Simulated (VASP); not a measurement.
**Al16As16H (a cell with a defect): single point with PBE**

System: Al16As16H (a cell with a defect).

```
CELL_PARAMETERS angstrom
-5.72791 5.72791 -5.72791
5.72791 -5.72791 -5.72791
-5.72791 -5.72791 5.72791
ATOMIC_POSITIONS crystal
Al 0.49977 0.25652 0.25718
Al 0.25477 0.25581 0.50130
Al 0.99974 0.25090 0.75157
Al 0.74971 0.00087 0.25162
Al 0.74966 0.25095 0.00155
Al 0.49973 0.00475 0.50143
Al 0.24980 0.00102 0.75165
Al 0.99968 0.75087 0.25152
Al 0.99543 0.99658 0.99712
Al 0.74440 0.74536 0.50145
Al 0.49978 0.74614 0.74670
Al 0.25504 0.50077 0.25674
Al 0.24974 0.75090 0.00163
Al 0.00421 0.50089 0.50143
Al 0.74461 0.50078 0.74613
Al 0.49973 0.50091 0.00511
As 0.49972 0.00341 0.25099
As 0.24924 0.00317 0.50154
As 0.99721 0.99836 0.74834
As 0.75013 0.75128 0.25438
As 0.74687 0.99864 0.99931
As 0.49974 0.75582 0.50159
As 0.25267 0.75154 0.75220
As 0.00226 0.50089 0.25082
As 0.99726 0.74786 0.99907
As 0.75536 0.50087 0.50152
As 0.49973 0.50091 0.75612
As 0.24429 0.24544 0.24609
As 0.24932 0.50089 0.00395
As 0.00219 0.25029 0.50156
As 0.75020 0.25370 0.75202
As 0.49974 0.25055 0.00412
H 0.50012 0.49983 0.50057
```

```json
{
 "Program": "VASP 6.6.1",
 "Task": "single point",
 "Functional": "PBE",
 "Potentials or basis": "VASP PAW PBE potentials, release 64 (Al, As, H)",
 "Cutoff": "520 eV",
 "k mesh": "2 × 2 × 2, shifted",
 "Occupations": "gaussian, width 0.01 eV",
 "Spin": "no spin polarisation",
 "Dipole correction": "no",
 "Charge": "-1",
 "Further INCAR settings": "LREAL = Auto; ALGO = Normal; EDIFF = 1e-07; NBANDS = 86; NELECT = 130.0"
}
```

```json
{
 "Largest force": "0.018 eV/Å"
}
```

Forces in eV/Å, atoms in the order of the input:
```
Al   0.003  0.006 -0.003
Al  -0.001 -0.001 -0.003
Al  -0.001  0.000 -0.001
Al  -0.001  0.002  0.000
Al   0.002  0.000  0.001
Al   0.003 -0.003 -0.002
Al  -0.001  0.000 -0.001
Al   0.002  0.000  0.000
Al   0.003  0.004  0.004
Al   0.001  0.002 -0.005
Al   0.001  0.003  0.001
Al   0.006  0.002 -0.001
Al   0.000  0.001  0.001
Al  -0.003  0.003 -0.003
Al   0.002 -0.002  0.000
Al  -0.007 -0.004  0.007
As   0.009 -0.008 -0.007
As   0.005 -0.008 -0.004
As   0.012  0.006  0.012
As  -0.007 -0.004  0.002
As   0.010 -0.001  0.011
As  -0.006  0.003  0.005
As  -0.012 -0.002 -0.010
As  -0.013  0.005 -0.012
As   0.006  0.004  0.015
As   0.003 -0.005  0.002
As   0.003  0.005 -0.006
As  -0.001 -0.008 -0.003
As  -0.002 -0.002  0.006
As  -0.015  0.005 -0.006
As   0.001 -0.007 -0.005
As  -0.005 -0.001  0.006
H    0.004  0.004 -0.003
```

Levels at points of the mesh, in eV from the Fermi level:
```csv
k point,band 62,band 63,band 64,band 65,band 66,band 67,band 68,band 69
"(0.25, 0.25, 0.25)",-1.65,-1.65,-1.64,-0.31,1.23,1.23,1.23,1.27
```

It took 10 min on 1 thread of Intel(R) Xeon(R) Platinum 8488C (Sapphire Rapids), on a shared host, peak memory 1 GiB.

Caveat: the cell carries a net charge on a neutralising background, which shifts energy and pressure; the cell is charged against a uniform background, so pressure and absolute levels hang on convention.
